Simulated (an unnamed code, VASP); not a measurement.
One calculation of HfZr (an interface model), two programs

```
Hf Zr
1.0
     3.16027    0.00000    0.00000
    -1.58013    2.73687    0.00000
     0.00000    0.00000   20.29748
Hf Zr
4 4
Direct
  0.66667 0.33333 0.02457
  0.33333 0.66667 0.14733
  0.66667 0.33333 0.27105
  0.33333 0.66667 0.39380
  0.66667 0.33333 0.51891
  0.33333 0.66667 0.64604
  0.66667 0.33333 0.77233
  0.33333 0.66667 0.89946
```

Alike in both runs: functional PBEsol; k mesh 12 × 12 × 2; occupations gaussian, width 0.1 eV; no spin polarisation.

The unnamed code relaxed the structure, and its values are those at the end. VASP's run is a single point on that final structure, the one shown.

|  | VASP | unnamed code |
| --- | --- | --- |
| version | VASP 6.6.1 | unnamed code |
| potentials or method | VASP PAW PBE potentials, release 64 (Hf_pv, Zr_sv) | scalar-relativistic, plane waves, PAW |
| plane-wave cutoff (eV) | 520 | 420 |
| valence electrons in the cell | 88 | 152 |

```csv
,VASP,unnamed code,unnamed code less VASP
gap on the k mesh at the Fermi level (eV),none,none,-
pressure (GPa),0.3,0.4,+0.16
rms of the force components (eV/Å),0.006,0.001,-0.0057
```

A gap of «none» marks a metal or a gap that the smearing closes. With one functional, cell and mesh, what is left measures potentials, basis and numerics. The two sets of potentials don't hold the same shells in valence.

Caveats: the PAW data sets were made with another functional, which shifts forces and pressure a little (VASP). Spin-orbit coupling is left out, which matters for the levels of Hf.
